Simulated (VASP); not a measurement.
# SrAlGe: equation of state with PBE

The system is SrAlGe.

```
Sr Ge Al
1.0
     4.29652    0.00000    0.00000
    -2.14826    3.72090    0.00000
     0.00000    0.00000    4.77902
Sr Ge Al
1 1 1
Cartesian
  0.0000 0.0000 0.0000
  0.0000 2.4806 2.3895
  2.1483 1.2403 2.3895
```

The cell comes from a database or a generator and needn't be the stable form of this composition.

```json
{"Program": "VASP 6.6.1", "Task": "equation of state", "Functional": "PBE", "Potentials or basis": "VASP PAW PBE potentials, release 64 (Sr_sv, Ge_d, Al)", "Cutoff": "520 eV", "k mesh": "7 × 7 × 6", "Occupations": "fermi-dirac, width 0.05 eV", "Spin": "no spin polarisation", "Further INCAR settings": "ALGO = Normal; EDIFF = 1e-07; NBANDS = 20"}
```

| Item | Value |
| --- | --- |
| Equilibrium volume | 25.90 Å³/atom |
| Bulk modulus at fixed shape and positions | 47 GPa |
| Pressure derivative of the bulk modulus | 5.2 (rough: it moves with the points fitted) |

Energy against volume, from the lowest point:
| volume (Å³/atom) | energy (meV/atom) |
| --- | --- |
| 23.939 | 25.66 |
| 24.449 | 13.42 |
| 24.958 | 5.37 |
| 25.467 | 1.06 |
| 25.977 | 0.00 |
| 26.486 | 1.79 |
| 26.995 | 6.24 |

All runs of the series together: 3.3 min on 1 thread of AMD EPYC 9R45 96-Core Processor (Zen 5), with other jobs on the host.

Caveat: the cell was scaled at fixed shape and fractional positions, which overstates the stiffness of a crystal with free parameters, most of all of layers and chains.
